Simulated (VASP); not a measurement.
# MnAs: accuracy against cost in the precision settings and smearing, part 4 of 4

Aim: find what the precision settings and smearing change for MnAs, and what they cost. The atoms are off their equilibrium sites, so that forces can be compared too. The series runs use r2SCAN. The atoms of the start are displaced at random from the sites of a P6_3/mmc cell.

VASP 6.6.1; r2SCAN, spin-polarised from a ferromagnetic start; plane waves and PAW (Mn_pv, As).

Still holding for the runs below: The magnetic state follows from one typed start and may not be the lowest. The k-mesh is coarse for a metal.

So far. Step 16 (Smearing: ISMEAR = 2, SIGMA = 0.01): Against the first of the series the energy at zero width moves by +0.01 meV an atom and the pressure by -0.01 GPa, after 19 cycles in 2.5 min. The entropy term T·S comes to 0.00 meV an atom in size.

The database entry behind the starting cell differs from later determinations by our own check (0.1 to 0.3 % short, probably kX units), so it need not match the best structure at ambient conditions.

**17. Smearing: ISMEAR = 2, SIGMA = 0.05**

INCAR reads:

```
SYSTEM = MnAs
PREC = Accurate
ENCUT = 400
EDIFF = 1E-06
NELM = 100
ISMEAR = 2
SIGMA = 0.05
LREAL = .FALSE.
ALGO = Normal
METAGGA = R2SCAN
LASPH = .TRUE.
NBANDS = 31
ISPIN = 2
MAGMOM = 4 4 0 0
LMAXMIX = 4
LORBIT = 11
LWAVE = .FALSE.
LCHARG = .FALSE.
KPAR = 4
ISIF = 2
```

POSCAR reads:

```
MnAs
1.0
    3.7100000000      0.0000000000      0.0000000000
   -1.8550000000      3.2129542480      0.0000000000
    0.0000000000      0.0000000000      5.6910000000
Mn As
2 2
Direct
   -0.0158880000     -0.0068890000      0.0043680000
   -0.0017710000      0.0011670000      0.4881950000
    0.3282850000      0.6624690000      0.2497570000
    0.6722340000      0.3383770000      0.7462510000
```

KPOINTS reads:

```
Automatic mesh
0
Gamma
8 8 5
0 0 0
```

Potentials, in the order of the species: Mn_pv and As (PBE family, release 64).

The run is started by

```bash
mpirun -np 4 vasp_std
```

The program printed:

```text
[... set-up lines as in an earlier step ...]
 entering main loop
       N       E                     dE             d eps       ncg     rms          rms(c)
DAV:   1     0.283770692103E+03    0.28377E+03   -0.17239E+04 20736   0.110E+03
DAV:   2    -0.506420146654E+02   -0.33441E+03   -0.31777E+03 20634   0.341E+02
DAV:   3    -0.687609505223E+02   -0.18119E+02   -0.17831E+02 23792   0.891E+01
DAV:   4    -0.690301236272E+02   -0.26917E+00   -0.26895E+00 21545   0.109E+01
[...]
DAV:  17    -0.608230418306E+02    0.39670E-05   -0.52240E-07 10751   0.947E-03    0.158E-03
DAV:  18    -0.608230440752E+02   -0.22446E-05   -0.13213E-07 10695   0.356E-03    0.585E-04
DAV:  19    -0.608230442000E+02   -0.12484E-06   -0.22159E-08 10450   0.123E-03
   1 F= -.60823044E+02 E0= -.60822970E+02  d E =-.295763E-03  mag=     7.2114
```

Run time: 2.4 min. Hardware: 4 MPI ranks of Intel Xeon 6975P-C (Granite Rapids), shared host; peak memory 1.7 GiB.

From OUTCAR (step 17):

```text
  Total        0.6750240      0.9140700      0.4675875     -0.0467726     -0.0334677     -0.0432500
  in kB       15.9427331     21.5885266     11.0434916     -1.1046775     -0.7904418     -1.0214793
  external PRESSURE =      16.1915838 kB  Pullay stress =       0.0000000 kB

 POSITION                                       TOTAL-FORCE (eV/Angst)
 -----------------------------------------------------------------------------------
      1.80883      3.19082      0.02486         0.287542      0.130992     -0.613179
      3.70126      0.00375      2.77832         0.067025     -0.013028      0.758572
     -0.01094      2.12848      1.42137        -0.119425      0.046156     -0.132146
      1.86630      1.08719      4.24691        -0.235143     -0.164120     -0.013247
 -----------------------------------------------------------------------------------
    total drift:                                0.002699     -0.000313      0.035334

  FREE ENERGIE OF THE ION-ELECTRON SYSTEM (eV)
  ---------------------------------------------------
  free  energy   TOTEN  =       -60.8230442000 eV

  energy  without entropy=      -60.8227484373  energy(sigma->0) =      -60.82297026

 magnetization (x)
# of ion       s       p       d       tot
------------------------------------------
    1        0.043   0.034   3.653   3.729
    2        0.042   0.035   3.623   3.701
    3        0.017  -0.188   0.010  -0.160
    4        0.020  -0.200   0.008  -0.172
--------------------------------------------------
tot          0.122  -0.319   7.295   7.099

[... 2 parts as in an earlier step ...]

[... 1 further part left out ...]
[key lines of the parts left out:]
E-fermi :   6.8776
```

Against the run before the energy at zero width moves by -0.02 meV an atom and the pressure by +0.02 GPa, after 19 cycles in 2.4 min. The entropy term T·S comes to 0.07 meV an atom in size.

**18. Smearing: ISMEAR = 2, SIGMA = 0.1**

INCAR: that of step 17 with these lines changed.

```diff
@@ -6,3 +6,3 @@
 ISMEAR = 2
-SIGMA = 0.05
+SIGMA = 0.1
 LREAL = .FALSE.
```

POSCAR is that of step 17.

KPOINTS is that of step 17.

The run is started by

```bash
mpirun -np 4 vasp_std
```

The program printed:

```text
[... set-up lines as in an earlier step ...]
 entering main loop
       N       E                     dE             d eps       ncg     rms          rms(c)
DAV:   1     0.283770813371E+03    0.28377E+03   -0.17239E+04 20736   0.110E+03
DAV:   2    -0.506418630923E+02   -0.33441E+03   -0.31777E+03 20634   0.341E+02
DAV:   3    -0.687613687654E+02   -0.18120E+02   -0.17831E+02 23792   0.891E+01
DAV:   4    -0.690305209392E+02   -0.26915E+00   -0.26891E+00 21545   0.109E+01
[...]
DAV:  17    -0.608232828797E+02    0.36815E-05   -0.31079E-07 10807   0.475E-03    0.155E-03
DAV:  18    -0.608232859093E+02   -0.30297E-05   -0.10149E-07 10681   0.292E-03    0.647E-04
DAV:  19    -0.608232860815E+02   -0.17217E-06   -0.20250E-08 10457   0.123E-03
   1 F= -.60823286E+02 E0= -.60823140E+02  d E =-.583860E-03  mag=     7.2130
```

The job ended after 2.3 min (4 MPI ranks; peak memory 1.7 GiB; 9.3 min of CPU time).

Parts of OUTCAR (step 18):

```text
  Total        0.6610641      0.9080865      0.4888468     -0.0508746     -0.0343719     -0.0447607
  in kB       15.6130284     21.4472071     11.5455956     -1.2015579     -0.8117965     -1.0571582
  external PRESSURE =      16.2019437 kB  Pullay stress =       0.0000000 kB

 POSITION                                       TOTAL-FORCE (eV/Angst)
 -----------------------------------------------------------------------------------
      1.80883      3.19082      0.02486         0.288043      0.131109     -0.611671
      3.70126      0.00375      2.77832         0.067241     -0.013241      0.757929
     -0.01094      2.12848      1.42137        -0.121660      0.044882     -0.133211
      1.86630      1.08719      4.24691        -0.233625     -0.162750     -0.013047
 -----------------------------------------------------------------------------------
    total drift:                                0.002815     -0.000424      0.035343

  FREE ENERGIE OF THE ION-ELECTRON SYSTEM (eV)
  ---------------------------------------------------
  free  energy   TOTEN  =       -60.8232860815 eV

  energy  without entropy=      -60.8227022216  energy(sigma->0) =      -60.82314012

 magnetization (x)
# of ion       s       p       d       tot
------------------------------------------
    1        0.043   0.034   3.654   3.730
    2        0.042   0.035   3.624   3.701
    3        0.017  -0.188   0.010  -0.160
    4        0.020  -0.199   0.008  -0.171
--------------------------------------------------
tot          0.122  -0.318   7.296   7.100

[... 2 parts as in an earlier step ...]

[... 1 further part left out ...]
[key lines of the parts left out:]
E-fermi :   6.8819
```

Against the run before the energy at zero width moves by -0.04 meV an atom while the pressure stays within 0.01 GPa, after 19 cycles in 2.3 min. The entropy term T·S comes to 0.15 meV an atom in size.

**19. Smearing: ISMEAR = 2, SIGMA = 0.2**

INCAR: that of step 18 with these lines changed.

```diff
@@ -6,3 +6,3 @@
 ISMEAR = 2
-SIGMA = 0.1
+SIGMA = 0.2
 LREAL = .FALSE.
```

POSCAR is that of step 18.

KPOINTS is that of step 18.

The run is started by

```bash
mpirun -np 4 vasp_std
```

The program printed:

```text
[... set-up lines as in an earlier step ...]
 entering main loop
       N       E                     dE             d eps       ncg     rms          rms(c)
DAV:   1     0.283771183410E+03    0.28377E+03   -0.17239E+04 20736   0.110E+03
DAV:   2    -0.506417614125E+02   -0.33441E+03   -0.31779E+03 20634   0.341E+02
DAV:   3    -0.687620860581E+02   -0.18120E+02   -0.17832E+02 23792   0.891E+01
DAV:   4    -0.690312493738E+02   -0.26916E+00   -0.26893E+00 21545   0.109E+01
[...]
DAV:  17    -0.608236071389E+02    0.13840E-05   -0.68268E-07 11206   0.573E-03    0.198E-03
DAV:  18    -0.608236093253E+02   -0.21863E-05   -0.15146E-07 10702   0.313E-03    0.685E-04
DAV:  19    -0.608236090472E+02    0.27807E-06   -0.22704E-08 10464   0.114E-03
   1 F= -.60823609E+02 E0= -.60823739E+02  d E =0.519902E-03  mag=     7.2129
```

Run time: 2.4 min. Hardware: 4 MPI ranks; peak memory 1.7 GiB.

Parts of OUTCAR (step 19):

```text
  Total        0.6602376      0.9026998      0.4589412     -0.0458850     -0.0343749     -0.0452520
  in kB       15.5935073     21.3199850     10.8392831     -1.0837132     -0.8118676     -1.0687621
  external PRESSURE =      15.9175918 kB  Pullay stress =       0.0000000 kB

 POSITION                                       TOTAL-FORCE (eV/Angst)
 -----------------------------------------------------------------------------------
      1.80883      3.19082      0.02486         0.288964      0.131445     -0.610606
      3.70126      0.00375      2.77832         0.067892     -0.013114      0.757552
     -0.01094      2.12848      1.42137        -0.121622      0.043941     -0.134101
      1.86630      1.08719      4.24691        -0.235233     -0.162272     -0.012846
 -----------------------------------------------------------------------------------
    total drift:                                0.002844     -0.000478      0.035355

  FREE ENERGIE OF THE ION-ELECTRON SYSTEM (eV)
  ---------------------------------------------------
  free  energy   TOTEN  =       -60.8236090472 eV

  energy  without entropy=      -60.8241289489  energy(sigma->0) =      -60.82373902

 magnetization (x)
# of ion       s       p       d       tot
------------------------------------------
    1        0.042   0.034   3.653   3.729
    2        0.042   0.035   3.623   3.701
    3        0.017  -0.187   0.010  -0.159
    4        0.020  -0.199   0.008  -0.171
--------------------------------------------------
tot          0.122  -0.317   7.295   7.100

[... 2 parts as in an earlier step ...]

[... 1 further part left out ...]
[key lines of the parts left out:]
E-fermi :   6.8944
```

Against the run before the energy at zero width moves by -0.15 meV an atom and the pressure by -0.03 GPa, after 19 cycles in 2.4 min. The entropy term T·S comes to 0.13 meV an atom in size.

**20. Smearing: ISMEAR = 2, SIGMA = 0.5**

INCAR: that of step 19 with these lines changed.

```diff
@@ -6,3 +6,3 @@
 ISMEAR = 2
-SIGMA = 0.2
+SIGMA = 0.5
 LREAL = .FALSE.
```

POSCAR is that of step 19.

KPOINTS is that of step 19.

The run is started by

```bash
mpirun -np 4 vasp_std
```

The program printed:

```text
[... set-up lines as in an earlier step ...]
 entering main loop
       N       E                     dE             d eps       ncg     rms          rms(c)
DAV:   1     0.283770174047E+03    0.28377E+03   -0.17239E+04 20736   0.110E+03
DAV:   2    -0.506408569793E+02   -0.33441E+03   -0.31778E+03 20634   0.341E+02
DAV:   3    -0.687642664574E+02   -0.18123E+02   -0.17829E+02 23792   0.891E+01
DAV:   4    -0.690336245295E+02   -0.26936E+00   -0.26912E+00 21545   0.110E+01
[...]
DAV:  17    -0.608194901736E+02   -0.20832E-05   -0.81615E-07 11696   0.666E-03    0.216E-03
DAV:  18    -0.608194922249E+02   -0.20513E-05   -0.25113E-07 10618   0.346E-03    0.101E-03
DAV:  19    -0.608194913803E+02    0.84462E-06   -0.26565E-08 10555   0.118E-03
   1 F= -.60819491E+02 E0= -.60821596E+02  d E =0.841850E-02  mag=     7.2318
```

It took 2.5 min on 4 MPI ranks; peak memory 1.7 GiB; 9.9 min of CPU time.

From OUTCAR (step 20):

```text
  Total        0.7177528      0.9520052      0.5616221     -0.0420232     -0.0347770     -0.0453908
  in kB       16.9519017     22.4844819     13.2644041     -0.9925053     -0.8213636     -1.0720399
  external PRESSURE =      17.5669293 kB  Pullay stress =       0.0000000 kB

 POSITION                                       TOTAL-FORCE (eV/Angst)
 -----------------------------------------------------------------------------------
      1.80883      3.19082      0.02486         0.285473      0.130116     -0.604745
      3.70126      0.00375      2.77832         0.065421     -0.014359      0.751987
     -0.01094      2.12848      1.42137        -0.119027      0.044134     -0.130496
      1.86630      1.08719      4.24691        -0.231868     -0.159892     -0.016746
 -----------------------------------------------------------------------------------
    total drift:                                0.003271     -0.000641      0.035401

  FREE ENERGIE OF THE ION-ELECTRON SYSTEM (eV)
  ---------------------------------------------------
  free  energy   TOTEN  =       -60.8194913803 eV

  energy  without entropy=      -60.8279098763  energy(sigma->0) =      -60.82159600

 magnetization (x)
# of ion       s       p       d       tot
------------------------------------------
    1        0.042   0.034   3.660   3.736
    2        0.042   0.035   3.630   3.707
    3        0.018  -0.187   0.010  -0.159
    4        0.021  -0.199   0.008  -0.170
--------------------------------------------------
tot          0.123  -0.317   7.308   7.115

[... 2 parts as in an earlier step ...]

[... 1 further part left out ...]
[key lines of the parts left out:]
E-fermi :   6.9072
```

Against the run before the energy at zero width moves by +0.54 meV an atom and the pressure by +0.16 GPa, after 19 cycles in 2.5 min. The entropy term T·S comes to 2.10 meV an atom in size.

**21. Smearing: ISMEAR = -5**

INCAR: that of step 20 with these lines changed.

```diff
@@ -5,4 +5,4 @@
 NELM = 100
-ISMEAR = 2
-SIGMA = 0.5
+ISMEAR = -5
+SIGMA = 0.05
 LREAL = .FALSE.
```

POSCAR is that of step 20.

KPOINTS is that of step 20.

The run is started by

```bash
mpirun -np 4 vasp_std
```

The program printed:

```text
[... set-up lines as in an earlier step ...]
 entering main loop
       N       E                     dE             d eps       ncg     rms          rms(c)
DAV:   1     0.283768362738E+03    0.28377E+03   -0.17239E+04 20736   0.110E+03
DAV:   2    -0.506415825639E+02   -0.33441E+03   -0.31787E+03 20634   0.341E+02
DAV:   3    -0.687660140020E+02   -0.18124E+02   -0.17834E+02 23792   0.891E+01
DAV:   4    -0.690354465130E+02   -0.26943E+00   -0.26895E+00 21545   0.109E+01
[...]
DAV:  17    -0.608174954800E+02    0.65302E-05   -0.78695E-07 11108   0.746E-03    0.189E-03
DAV:  18    -0.608174989615E+02   -0.34815E-05   -0.20335E-07 10730   0.472E-03    0.970E-04
DAV:  19    -0.608174990620E+02   -0.10055E-06   -0.27764E-08 10527   0.145E-03
   1 F= -.60817499E+02 E0= -.60817499E+02  d E =0.000000E+00  mag=     7.2627
 -----------------------------------------------------------------------------
|                                                                             |
|           W    W    AA    RRRRR   N    N  II  N    N   GGGG   !!!           |
|           W    W   A  A   R    R  NN   N  II  NN   N  G    G  !!!           |
|           W    W  A    A  R    R  N N  N  II  N N  N  G       !!!           |
|           W WW W  AAAAAA  RRRRR   N  N N  II  N  N N  G  GGG   !            |
|           WW  WW  A    A  R   R   N   NN  II  N   NN  G    G                |
|           W    W  A    A  R    R  N    N  II  N    N   GGGG   !!!           |
|                                                                             |
|     Tetrahedron method does not include variations of the Fermi             |
|     occupations, so forces and stress will be inaccurate. We suggest        |
|     using a different smearing scheme ISMEAR = 1 or 2 for metals in         |
|     relaxations.                                                            |
|                                                                             |
 -----------------------------------------------------------------------------
```

The job ended after 2.5 min (4 MPI ranks; peak memory 1.8 GiB; 9.8 min of CPU time).

Parts of OUTCAR (step 21):

```text
  Total        0.8379742      1.0705915      0.6463979     -0.0374969     -0.0355625     -0.0431802
  in kB       19.7912932     25.2852550     15.2666402     -0.8856036     -0.8399152     -1.0198306
  external PRESSURE =      20.1143961 kB  Pullay stress =       0.0000000 kB

 POSITION                                       TOTAL-FORCE (eV/Angst)
 -----------------------------------------------------------------------------------
      1.80883      3.19082      0.02486         0.279757      0.128043     -0.608771
      3.70126      0.00375      2.77832         0.061885     -0.016080      0.752042
     -0.01094      2.12848      1.42137        -0.116761      0.042536     -0.125136
      1.86630      1.08719      4.24691        -0.224882     -0.154499     -0.018135
 -----------------------------------------------------------------------------------
    total drift:                                0.003308     -0.000661      0.035255

  FREE ENERGIE OF THE ION-ELECTRON SYSTEM (eV)
  ---------------------------------------------------
  free  energy   TOTEN  =       -60.8174990620 eV

  energy  without entropy=      -60.8174990620  energy(sigma->0) =      -60.81749906

 magnetization (x)
# of ion       s       p       d       tot
------------------------------------------
    1        0.042   0.034   3.668   3.745
    2        0.042   0.036   3.638   3.717
    3        0.018  -0.184   0.011  -0.155
    4        0.022  -0.198   0.009  -0.167
--------------------------------------------------
tot          0.125  -0.311   7.325   7.139

[... 2 parts as in an earlier step ...]

[... 1 further part left out ...]
[key lines of the parts left out:]
E-fermi :   6.9005
```

With tetrahedra the forces and stress of a metal are not exact derivatives of the energy.

Against the first of the series the energy at zero width moves by +1.36 meV an atom and the pressure by +0.40 GPa, after 19 cycles in 2.5 min.

**22. The smearing series as a table**

This step: convergence of r2SCAN results with the smearing; plane waves and PAW (VASP 6.6.1).

No new run; the numbers come from the runs before.

One cell and one 8×8×5 mesh. Free energy against width, by row:

```tsv
Fermi-Dirac width σ (eV)	free energy less that at the narrowest width (meV/atom)
0.01	0
0.05	-1.42
0.1	-5.89
0.2	-26.1
0.5	-198.6
```

Differences are taken from the run with ISMEAR = -1, SIGMA = 0.01. Results of the series, by row:

```tsv
setting	status	energy less the reference (meV/atom)	pressure (GPa)	largest force difference (meV/Å)	moment (μB)	SCF cycles	wall time (s)
ISMEAR = -1, SIGMA = 0.01	converged	0	1.607	0	7.21	19	147
ISMEAR = -1, SIGMA = 0.05	converged	-0.1064	1.627	6.182	7.213	17	138
ISMEAR = -1, SIGMA = 0.1	converged	0.2595	1.65	14.99	7.209	19	147
ISMEAR = -1, SIGMA = 0.2	converged	2.041	1.448	38.29	7.15	19	147
ISMEAR = -1, SIGMA = 0.5	converged	31.94	0.1357	110.4	6.679	18	137
ISMEAR = 2, SIGMA = 0.01	converged	0.011	1.595	2.748	7.206	19	153
ISMEAR = 2, SIGMA = 0.05	converged	-0.004137	1.619	0.395	7.211	19	145
ISMEAR = 2, SIGMA = 0.1	converged	-0.0466	1.62	2.213	7.213	19	140
ISMEAR = 2, SIGMA = 0.2	converged	-0.1963	1.592	2.181	7.213	19	143
ISMEAR = 2, SIGMA = 0.5	converged	0.3394	1.757	8.042	7.232	19	152
ISMEAR = -5	converged	1.364	2.011	10.24	7.263	19	151
```

**23. Results**

| Item | Value |
| --- | --- |
| spread of the pressure over the precision settings | 0.431 GPa |
| spread of the energy over the precision settings | 19.4 meV/atom |
| spread of the pressure over the smearing | 1.88 GPa |
| spread of the energy over the smearing | 32.1 meV/atom |

Among the precision settings, LASPH = .FALSE. moves the energy most against PREC = Accurate (+12.7 meV an atom), and LASPH = .FALSE. the pressure (+0.38 GPa). The fastest converged run is PREC = Low, at 95 s against 2.3 min; on a shared host such times are rough. LREAL = Auto is slower here: projection in real space pays only in large cells. The usual rule keeps the entropy term T·S under 1 meV an atom, which holds up to a width of 0.01 eV for Fermi-Dirac and 0.2 eV for second-order Methfessel-Paxton. That rule is made for Methfessel-Paxton; with the other schemes the zero-width estimate is the energy to use. Farthest in energy from the narrowest smearing lies ISMEAR = -1, SIGMA = 0.5 (+31.9 meV an atom, -1.47 GPa, 110.4 meV/Å in forces). On a fixed mesh a narrow width is not the exact answer for a metal: it samples the Fermi surface more noisily.

[Lines on the potential files, build, host, timing and source positions are cut from VASP's logs without a mark.]

[Logs are printed without paths, hosts, clocks, repeated set-up lines and the standing remarks that a program may print on its own settings, such as how far it seeks lower states.]

[Hosts, paths, dates, database ids (printed as entryN), source tags and the programs' standing remarks are cut or masked in the printed files.]

[A measured line is paired with the nearest computed mode of its activity, which favours agreement.]

[In band tables of VASP the shares of atoms and orbitals are scaled to a sum of 1 inside the atoms' spheres.]
